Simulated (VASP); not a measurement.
# IrRh3 (Pm-3m) in VASP: a series of runs

Runs on IrRh3. Level: r2SCAN. Tasks: single point.

Everything below comes from runs of VASP 6.6.1. Logs are shortened: lines on timing, memory, paths and dates and some standing lists are left out, and cuts for length are marked.

## 1. The cell of the first run

Symmetry: Pm-3m, No. 221, cubic system. The conventional cell has a = 3.817 Å, b = 3.817 Å, c = 3.817 Å, α = 90.00°, β = 90.00°, γ = 90.00°. Ir (site symmetry m-3m) has 12 Rh at 2.70 Å within 3.6 Å. Within 3.6 Å of Rh (site symmetry 4/mmm) lie 4 Ir at 2.70 Å and 8 Rh at 2.70 Å.

## 2. Single point, r2SCAN

POSCAR reads:

```
IrRh3
1.0
    3.8170600000      0.0000000000      0.0000000000
    0.0000000000      3.8170600000      0.0000000000
    0.0000000000      0.0000000000      3.8170600000
Ir Rh
1 3
Direct
    0.0000000000      0.0000000000      0.0000000000
    0.0000000000      0.5000000000      0.5000000000
    0.5000000000      0.0000000000      0.5000000000
    0.5000000000      0.5000000000      0.0000000000
```

INCAR.step1 reads:

```
SYSTEM = IrRh3
PREC = Accurate
ENCUT = 520
ISMEAR = 1
SIGMA = 0.25
LREAL = .False.
LASPH = .True.
NELM = 80
NBANDS = 35
GGA = PE
ALGO = Normal
EDIFF = 1E-4
LWAVE = .True.
LCHARG = .False.
```

INCAR.step2 reads:

```
SYSTEM = IrRh3
PREC = Accurate
ENCUT = 520
EDIFF = 1E-6
ISMEAR = 1
SIGMA = 0.25
LREAL = .False.
LASPH = .True.
NELM = 80
ALGO = Normal
ISIF = 2
LWAVE = .False.
LCHARG = .False.
METAGGA = R2SCAN
LMIXTAU = .True.
NBANDS = 35
ISTART = 1
```

KPOINTS reads:

```
Automatic mesh
0
Gamma
  6 6 6
  0 0 0
```

Potentials or basis: VASP PAW PBE potentials, release 64 (Ir, Rh_pv).

Run with:

```sh
> cat potpaw_PBE.64/Ir/POTCAR potpaw_PBE.64/Rh_pv/POTCAR > POTCAR
> cp INCAR.step1 INCAR
> mpirun -np 1 vasp_std > vasp.out
> cp INCAR.step2 INCAR
> mpirun -np 1 vasp_std > vasp.out
```

OUTCAR:

```text
SYSTEM = IrRh3
   PREC = Accurate
   ENCUT = 520
   EDIFF = 1E-6
   ISMEAR = 1
   LREAL = .False.
   LASPH = .True.
   NELM = 80
   ISIF = 2
   METAGGA = R2SCAN
   ISTART = 1

 ion  position               nearest neighbor table
   1  0.000  0.000  0.000-   2 2.70   3 2.70   4 2.70   2 2.70   3 2.70   2 2.70   4 2.70   2 2.70
                             3 2.70   4 2.70   3 2.70   4 2.70
   2  0.000  0.500  0.500-   1 2.70   3 2.70   4 2.70   1 2.70   4 2.70   1 2.70   3 2.70   1 2.70
                             3 2.70   4 2.70   4 2.70   3 2.70
   3  0.500  0.000  0.500-   1 2.70   2 2.70   4 2.70   1 2.70   4 2.70   2 2.70   4 2.70   4 2.70
                             1 2.70   2 2.70   1 2.70   2 2.70
   4  0.500  0.500  0.000-   1 2.70   2 2.70   3 2.70   2 2.70   3 2.70   1 2.70   3 2.70   3 2.70
                             1 2.70   2 2.70   2 2.70   1 2.70

  LATTYP: Found a simple cubic cell.
 ALAT       =     3.8170600000

  Lattice vectors:

 A1 = (   3.8170600000,   0.0000000000,   0.0000000000)
 A2 = (   0.0000000000,   3.8170600000,   0.0000000000)
 A3 = (   0.0000000000,   0.0000000000,   3.8170600000)

Analysis of symmetry for initial positions (statically):
=====================================================================
 Subroutine PRICEL returns:
 Original cell was already a primitive cell.

 Routine SETGRP: Setting up the symmetry group for a
 simple cubic supercell.

 Subroutine GETGRP returns: Found 48 space group operations
 (whereof 48 operations were pure point group operations)
 out of a pool of 48 trial point group operations.

The static configuration has the point symmetry O_h .

Analysis of symmetry for dynamics (positions and initial velocities):
=====================================================================
 Subroutine PRICEL returns:
 Original cell was already a primitive cell.

 Routine SETGRP: Setting up the symmetry group for a
 simple cubic supercell.

 Subroutine GETGRP returns: Found 48 space group operations
 (whereof 48 operations were pure point group operations)
 out of a pool of 48 trial point group operations.

The dynamic configuration has the point symmetry O_h .

 Subroutine INISYM returns: Found 48 space group operations
 (whereof 48 operations are pure point group operations),
 and found     1 'primitive' translations

----------------------------------------------------------------------------------------

                                     Primitive cell

  volume of cell :      55.6144

  direct lattice vectors                    reciprocal lattice vectors
     3.817060000  0.000000000  0.000000000     0.261981735  0.000000000  0.000000000
     0.000000000  3.817060000  0.000000000     0.000000000  0.261981735  0.000000000
     0.000000000  0.000000000  3.817060000     0.000000000  0.000000000  0.261981735

  length of vectors
     3.817060000  3.817060000  3.817060000     0.261981735  0.261981735  0.261981735

  position of ions in fractional coordinates (direct lattice)
     0.000000000  0.000000000  0.000000000
     0.000000000  0.500000000  0.500000000
     0.500000000  0.000000000  0.500000000
     0.500000000  0.500000000  0.000000000

  ion indices of the primitive-cell ions
   primitive index   ion index
                 1           1
                 2           2
                 3           3
                 4           4

----------------------------------------------------------------------------------------

 KPOINTS: Automatic mesh

Automatic generation of k-mesh.
 Grid dimensions read from file:
 generate k-points for:    6    6    6

 Generating k-lattice:

  Cartesian coordinates                     Fractional coordinates (reciprocal lattice)
     0.043663622  0.000000000  0.000000000     0.166666667  0.000000000  0.000000000
     0.000000000  0.043663622  0.000000000     0.000000000  0.166666667  0.000000000
     0.000000000  0.000000000  0.043663622     0.000000000  0.000000000  0.166666667

  Length of vectors
     0.043663622  0.043663622  0.043663622

  Shift w.r.t. Gamma in fractional coordinates (k-lattice)
     0.000000000  0.000000000  0.000000000

 Subroutine IBZKPT returns following result:
 ===========================================

 Found     20 irreducible k-points:

 Following reciprocal coordinates:
            Coordinates               Weight
  0.000000  0.000000  0.000000      1.000000
  0.166667  0.000000  0.000000      6.000000
  0.333333  0.000000  0.000000      6.000000
  0.500000  0.000000  0.000000      3.000000
  0.166667  0.166667  0.000000     12.000000
  0.333333  0.166667  0.000000     24.000000
[... 12 lines left out ...]
  0.500000  0.500000  0.333333      6.000000
  0.500000  0.500000  0.500000      1.000000
   k-points           NKPTS =     20   k-points in BZ     NKDIM =     20   number of bands    NBANDS=     35
   number of dos      NEDOS =    301   number of ions     NIONS =      4
   total plane-waves  NPLWV =  21952
   dimension x,y,z NGX =    28 NGY =   28 NGZ =   28
   dimension x,y,z NGXF=    56 NGYF=   56 NGZF=   56
   ions per type =               1   3
   NGX,Y,Z   is equivalent  to a cutoff of  12.19, 12.19, 12.19 a.u.
   NGXF,Y,Z  is equivalent  to a cutoff of  24.39, 24.39, 24.39 a.u.
 SYSTEM =  IrRh3
   PREC   = accura    normal or accurate (medium, high low for compatibility)
   ISTART =      1    job   : 0-new  1-cont  2-samecut
   ICHARG =      0    charge: 1-file 2-atom 10-const
   ISPIN  =      1    spin polarized calculation?
   LNONCOLLINEAR =      F non collinear calculations
   LSORBIT =      F    spin-orbit coupling
   LASPH  =      T    aspherical Exc in radial PAW
   ENCUT  =  520.0 eV  38.22 Ry    6.18 a.u.   7.10  7.10  7.10*2*pi/ulx,y,z
   NELM   =     80;   NELMIN=  2; NELMDL=  0     # of ELM steps
   EDIFF  = 0.1E-05   stopping-criterion for ELM
   LREAL  =      F    real-space projection
   EDIFFG = 0.1E-04   stopping-criterion for IOM
   NSW    =      0    number of steps for IOM
   IBRION =     -1    ionic relax: 0-MD 1-quasi-New 2-CG
   NFREE  =      0    steps in history (QN), initial steepest desc. (CG)
   ISIF   =      2    stress and relaxation
   ISYM   =      2    0-nonsym 1-usesym 2-fastsym
   POTIM  = 0.5000    time-step for ionic-motion
   TEBEG  =    0.0;   TEEND  =   0.0 temperature during run
   PSTRESS=    0.0 pullay stress
   NELECT =      54.0000    total number of electrons
   NUPDOWN=      -1.0000    fix difference up-down
   EMIN   =  10.00;   EMAX   =-10.00  energy-range for DOS
   EFERMI =   0.00;   METHOD = LEGACY
   ISMEAR =     1;   SIGMA  =   0.25  broadening in eV -4-tet -1-fermi 0-gaus
   EFERMI_NEDOS =   21; number of points for ismear=-14 and -15
   IALGO  =     38    algorithm
   IMIX   =      4    mixing-type and parameters
     AMIX     =   0.40;   BMIX     =  1.00
     AMIX_MAG =   1.60;   BMIX_MAG =  1.00
  volume/ion in A,a.u.               =      13.90        93.83
  Fermi-wavevector in a.u.,A,eV,Ry     =   1.621102  3.063439 35.755740  2.627973
  Thomas-Fermi vector in A             =   2.714933
   LORBIT       =      0    0 simple, 1 ext, 2 COOP (PROOUT), +10 PAW based schemes
   METAGGA = R2SCAN    functional components
   LHFCALC =     F    Hartree Fock is set to
   AEXX    =    0.0000 exact exchange contribution
   IVDW    =     0    specifies the selected vdW correction
   LEPSILON=     F    determine dielectric tensor
   LRPA    =     F    only Hartree local field effects (RPA)
 non-spin polarized calculation
 Methfessel and Paxton  Order N= 1 SIGMA  =   0.25
  energy-cutoff  :      520.00
  volume of cell :       55.61
 maximum number of plane-waves:      1518
   NGX = 15   NGY = 15   NGZ = 15

 number of electron      54.0000042 magnetization

 Free energy of the ion-electron system (eV)
  ---------------------------------------------------
  ext. energy  EPLUGINS =         0.00000000
  ---------------------------------------------------
  free energy    TOTEN  =      -124.85747489 eV

  energy without entropy =     -124.87459191  energy(sigma->0) =     -124.86318056

 E-fermi :  11.2206     XC(G=0): -15.2154

 val. band max:       11.0819058745   @ k =   0.5000   0.1667   0.1667
 cond. band min:      11.2273092388   @ k =   0.5000   0.1667   0.1667
 fundamental gap:      0.1454033642
 Fermi energy:        11.2205586880

 k-point     1 :       0.0000    0.0000    0.0000
  band No.  band energies     occupation
      1     -37.2757      2.00000
      2     -37.2757      2.00000
      3     -37.2757      2.00000
      4     -36.9758      2.00000
      5     -36.9758      2.00000
      6     -36.9758      2.00000
[... 27 lines left out ...]
     34      22.4345      0.00000
     35      24.4580      0.00000

 k-point     2 :       0.1667    0.0000    0.0000
  band No.  band energies     occupation
      1     -37.2572      2.00000
      2     -37.2572      2.00000
      3     -37.2455      2.00000
      4     -36.9819      2.00000
      5     -36.9819      2.00000
      6     -36.9778      2.00000
[... 27 lines left out ...]
     34      22.5284      0.00000
     35      23.6968      0.00000

 k-point     3 :       0.3333    0.0000    0.0000
  band No.  band energies     occupation
      1     -37.2129      2.00000
      2     -37.2129      2.00000
      3     -37.1616      2.00000
      4     -37.0008      2.00000
      5     -37.0008      2.00000
      6     -36.9820      2.00000
[... 27 lines left out ...]
     34      22.0971      0.00000
     35      22.9620      0.00000

 k-point     4 :       0.5000    0.0000    0.0000
  band No.  band energies     occupation
      1     -37.1841      2.00000
      2     -37.1841      2.00000
      3     -37.0694      2.00000
      4     -37.0167      2.00000
      5     -37.0167      2.00000
      6     -36.9989      2.00000
[... 27 lines left out ...]
     34      21.5335      0.00000
     35      21.5335      0.00000

 k-point     5 :       0.1667    0.1667    0.0000
  band No.  band energies     occupation
      1     -37.2683      2.00000
      2     -37.2381      2.00000
      3     -37.1933      2.00000
      4     -37.0164      2.00000
      5     -36.9867      2.00000
      6     -36.9521      2.00000
[... 486 lines left out ...]
 k-point    18 :       0.5000    0.3333    0.3333
  band No.  band energies     occupation
      1     -37.3618      2.00000
      2     -37.2165      2.00000
      3     -37.2034      2.00000
      4     -37.1779      2.00000
      5     -36.8914      2.00000
      6     -36.8375      2.00000
[... 27 lines left out ...]
     34      18.9173      0.00000
     35      20.3778      0.00000

 k-point    19 :       0.5000    0.5000    0.3333
  band No.  band energies     occupation
      1     -37.3907      2.00000
      2     -37.2390      2.00000
      3     -37.2083      2.00000
      4     -37.2083      2.00000
      5     -36.8320      2.00000
      6     -36.8320      2.00000
[... 27 lines left out ...]
     34      19.0723      0.00000
     35      21.1255      0.00000

 k-point    20 :       0.5000    0.5000    0.5000
  band No.  band energies     occupation
      1     -37.4285      2.00000
      2     -37.2371      2.00000
      3     -37.2371      2.00000
      4     -37.2371      2.00000
      5     -36.8026      2.00000
      6     -36.8026      2.00000
[... 27 lines left out ...]
     34      18.1945      0.00000
     35      20.5870      0.00000

------------------------ aborting loop because EDIFF is reached ----------------------------------------

  FORCE on cell =-STRESS in cart. coord.  units (eV):
  Direction    XX          YY          ZZ          XY          YZ          ZX
  --------------------------------------------------------------------------------------
  -------------------------------------------------------------------------------------
  Total       -0.1795481     -0.1795481     -0.1795481     -0.0000000     -0.0000000      0.0000000
  in kB       -5.1725463     -5.1725463     -5.1725463     -0.0000000     -0.0000000      0.0000000
  external PRESSURE =      -5.1725463 kB  Pullay stress =       0.0000000 kB

 VOLUME and BASIS-vectors are now :
 -----------------------------------------------------------------------------
  energy-cutoff  :      520.00
  volume of cell :       55.61
      direct lattice vectors                 reciprocal lattice vectors
     3.817060000  0.000000000  0.000000000     0.261981735  0.000000000  0.000000000
     0.000000000  3.817060000  0.000000000     0.000000000  0.261981735  0.000000000
     0.000000000  0.000000000  3.817060000     0.000000000  0.000000000  0.261981735

 POSITION                                       TOTAL-FORCE (eV/Angst)
 -----------------------------------------------------------------------------------
      0.00000      0.00000      0.00000         0.000000      0.000000      0.000000
      0.00000      1.90853      1.90853         0.000000      0.000000      0.000000
      1.90853      0.00000      1.90853         0.000000      0.000000      0.000000
      1.90853      1.90853      0.00000         0.000000      0.000000      0.000000
 -----------------------------------------------------------------------------------
    total drift:                                0.000000      0.000000      0.000000

  FREE ENERGIE OF THE ION-ELECTRON SYSTEM (eV)
  ---------------------------------------------------
  free  energy   TOTEN  =      -124.8574748887 eV

  energy  without entropy=     -124.8745919120  energy(sigma->0) =     -124.86318056
```

Wall time 71 s (1 thread of AMD EPYC 9R45 (Zen 5), shared host); peak memory 0.15 GiB.

Results:

- Free energy: -124.8575 eV
- Pressure: -0.5 GPa
- Band gap on the k mesh: zero (band 27 reaches 12.11 eV, above the bottom of band 28 at 10.19 eV)

Levels at points of the mesh, in eV from the Fermi level:
| k point | band 23 | band 24 | band 25 | band 26 | band 27 | band 28 | band 29 | band 30 | band 31 | band 32 |
| --- | --- | --- | --- | --- | --- | --- | --- | --- | --- | --- |
| (0.00, 0.00, 0.00) | 0.75 | 0.75 | 0.89 | 0.89 | 0.89 | 1.47 | 1.47 | 1.47 | 3.08 | 3.08 |
| (0.50, 0.00, 0.00) | -1.64 | -1.47 | -1.47 | -1.44 | -1.30 | -0.46 | -0.14 | 0.89 | 1.46 | 9.58 |
| (0.50, 0.50, 0.00) | -2.12 | -2.12 | -1.99 | -1.30 | -1.23 | -1.03 | -1.03 | 2.86 | 2.96 | 2.96 |
| (0.50, 0.50, 0.50) | 0.43 | 0.43 | 0.46 | 0.46 | 0.46 | 0.77 | 0.82 | 0.82 | 0.83 | 0.83 |

Caveat: the PAW data sets were made with another functional, which shifts forces and pressure a little; spin-orbit coupling is left out, which moves the levels of the heavy elements.

## 3. Single point, r2SCAN

POSCAR is that of step 2.

INCAR.step1 reads:

```
PREC = Accurate ; ENCUT = 520
ISMEAR = 1 ; SIGMA = 0.15
LREAL = False ; LASPH = True
NELM = 80 ; NBANDS = 35
GGA = PE ; ALGO = Normal
EDIFF = 1E-4 ; LWAVE = True
LCHARG = False
```

INCAR.step2 reads:

```
PREC = Accurate ; ENCUT = 520
EDIFF = 1E-7 ; ISMEAR = 1
SIGMA = 0.15 ; LREAL = False
LASPH = True ; NELM = 80
ALGO = Normal ; ISIF = 2
LWAVE = False ; LCHARG = False
METAGGA = R2SCAN ; LMIXTAU = True
NBANDS = 35 ; ISTART = 1
```

KPOINTS reads:

```
Automatic mesh
0
Gamma
  6 6 6
```

Potentials or basis: VASP PAW PBE potentials, release 64 (Ir, Rh_pv).

Run with:

```sh
> cat potpaw_PBE.64/Ir/POTCAR potpaw_PBE.64/Rh_pv/POTCAR > POTCAR
> cp INCAR.step1 INCAR
> mpirun -np 1 vasp_std > vasp.out
> cp INCAR.step2 INCAR
> mpirun -np 1 vasp_std > vasp.out
```

It took 76 s on 1 thread of AMD EPYC 9R45 (Zen 5), shared host; peak memory 0.16 GiB.

The run converged. Its results:

* Free energy: -124.8609 eV
* Pressure: -0.5 GPa
* Band gap on the k mesh: zero (band 27 reaches 12.11 eV, above the bottom of band 28 at 10.19 eV)

Levels at points of the mesh, in eV from the Fermi level:
| k point | band 24 | band 25 | band 26 | band 27 | band 28 | band 29 | band 30 | band 31 |
| --- | --- | --- | --- | --- | --- | --- | --- | --- |
| (0.00, 0.00, 0.00) | 0.72 | 0.87 | 0.87 | 0.87 | 1.44 | 1.44 | 1.44 | 3.05 |
| (0.50, 0.00, 0.00) | -1.50 | -1.50 | -1.46 | -1.33 | -0.49 | -0.17 | 0.87 | 1.44 |
| (0.50, 0.50, 0.00) | -2.15 | -2.02 | -1.32 | -1.25 | -1.06 | -1.06 | 2.83 | 2.94 |
| (0.50, 0.50, 0.50) | 0.41 | 0.43 | 0.43 | 0.43 | 0.75 | 0.79 | 0.79 | 0.81 |

Caveat: the PAW data sets were made with another functional, which shifts forces and pressure a little; spin-orbit coupling is left out, which moves the levels of the heavy elements.

## 4. Single point, r2SCAN

POSCAR is that of step 3.

INCAR.step1 reads:

```
SYSTEM = IrRh3
PREC     = Accurate       ! precision mode
ENCUT    = 520            ! plane-wave cutoff, eV
ISMEAR   = 1              ! smearing method
SIGMA    = 0.05           ! smearing width, eV
LREAL    = .FALSE.        ! projectors in reciprocal space
LASPH    = .TRUE.         ! aspherical terms in the spheres
NELM     = 100            ! most SCF steps
NBANDS   = 35             ! bands
GGA      = PE             ! functional
ALGO     = Normal         ! electronic algorithm
EDIFF    = 1E-4           ! SCF threshold, eV
LWAVE    = .TRUE.         ! write WAVECAR
LCHARG   = .FALSE.        ! write CHGCAR
```

INCAR.step2 reads:

```
SYSTEM = IrRh3
PREC     = Accurate       ! precision mode
ENCUT    = 520            ! plane-wave cutoff, eV
EDIFF    = 1E-7           ! SCF threshold, eV
ISMEAR   = 1              ! smearing method
SIGMA    = 0.05           ! smearing width, eV
LREAL    = .FALSE.        ! projectors in reciprocal space
LASPH    = .TRUE.         ! aspherical terms in the spheres
NELM     = 100            ! most SCF steps
ALGO     = Normal         ! electronic algorithm
ISIF     = 2              ! what is computed and relaxed
LWAVE    = .FALSE.        ! write WAVECAR
LCHARG   = .FALSE.        ! write CHGCAR
METAGGA  = R2SCAN         ! meta-GGA
LMIXTAU  = .TRUE.       
NBANDS   = 35             ! bands
ISTART   = 1
```

KPOINTS reads:

```
regular mesh
0
G
  6 6 6
  0 0 0
```

Run with:

```sh
> cat potpaw_PBE.64/Ir/POTCAR potpaw_PBE.64/Rh_pv/POTCAR > POTCAR
> cp INCAR.step1 INCAR
> mpirun -np 1 vasp_std > vasp.out
> cp INCAR.step2 INCAR
> mpirun -np 1 vasp_std > vasp.out
```

It took 77 s on 1 thread of AMD EPYC 9R45 (Zen 5), shared host; peak memory 0.16 GiB.

It converged, with:

* Free energy: -124.8575 eV
* Pressure: -0.4 GPa
* Band gap on the k mesh: zero (band 27 reaches 12.11 eV, above the bottom of band 28 at 10.19 eV)

Levels at points of the mesh, in eV from the Fermi level:
| k point | band 24 | band 25 | band 26 | band 27 | band 28 | band 29 | band 30 | band 31 |
| --- | --- | --- | --- | --- | --- | --- | --- | --- |
| (0.00, 0.00, 0.00) | 0.71 | 0.86 | 0.86 | 0.86 | 1.43 | 1.43 | 1.43 | 3.04 |
| (0.50, 0.00, 0.00) | -1.51 | -1.51 | -1.47 | -1.34 | -0.50 | -0.18 | 0.86 | 1.43 |
| (0.50, 0.50, 0.00) | -2.16 | -2.03 | -1.33 | -1.26 | -1.07 | -1.07 | 2.82 | 2.93 |
| (0.50, 0.50, 0.50) | 0.40 | 0.42 | 0.42 | 0.42 | 0.74 | 0.78 | 0.78 | 0.80 |

Caveat: the PAW data sets were made with another functional, which shifts forces and pressure a little; spin-orbit coupling is left out, which moves the levels of the heavy elements.

## 5. The runs side by side

| smearing | gap on the mesh (eV) | pressure (GPa) |
| --- | --- | --- |
| methfessel-paxton 0.25 eV | none | -0.5 |
| methfessel-paxton 0.15 eV | none | -0.5 |
| methfessel-paxton 0.05 eV | none | -0.4 |

Alike in all rows: task single point; level r2SCAN; potentials or basis VASP PAW PBE potentials, release 64 (Ir, Rh_pv); no spin polarisation; cell as given; k mesh 6 × 6 × 6; cutoff (eV) 520.

Every run on the cell as given and a fine mesh finds a metal.

Caveats: the PAW data sets were made with another functional, which shifts forces and pressure a little; spin-orbit coupling is left out, which moves the levels of the heavy elements.

Total energies depend on the potentials used, so only differences within one code and one set of settings carry meaning.
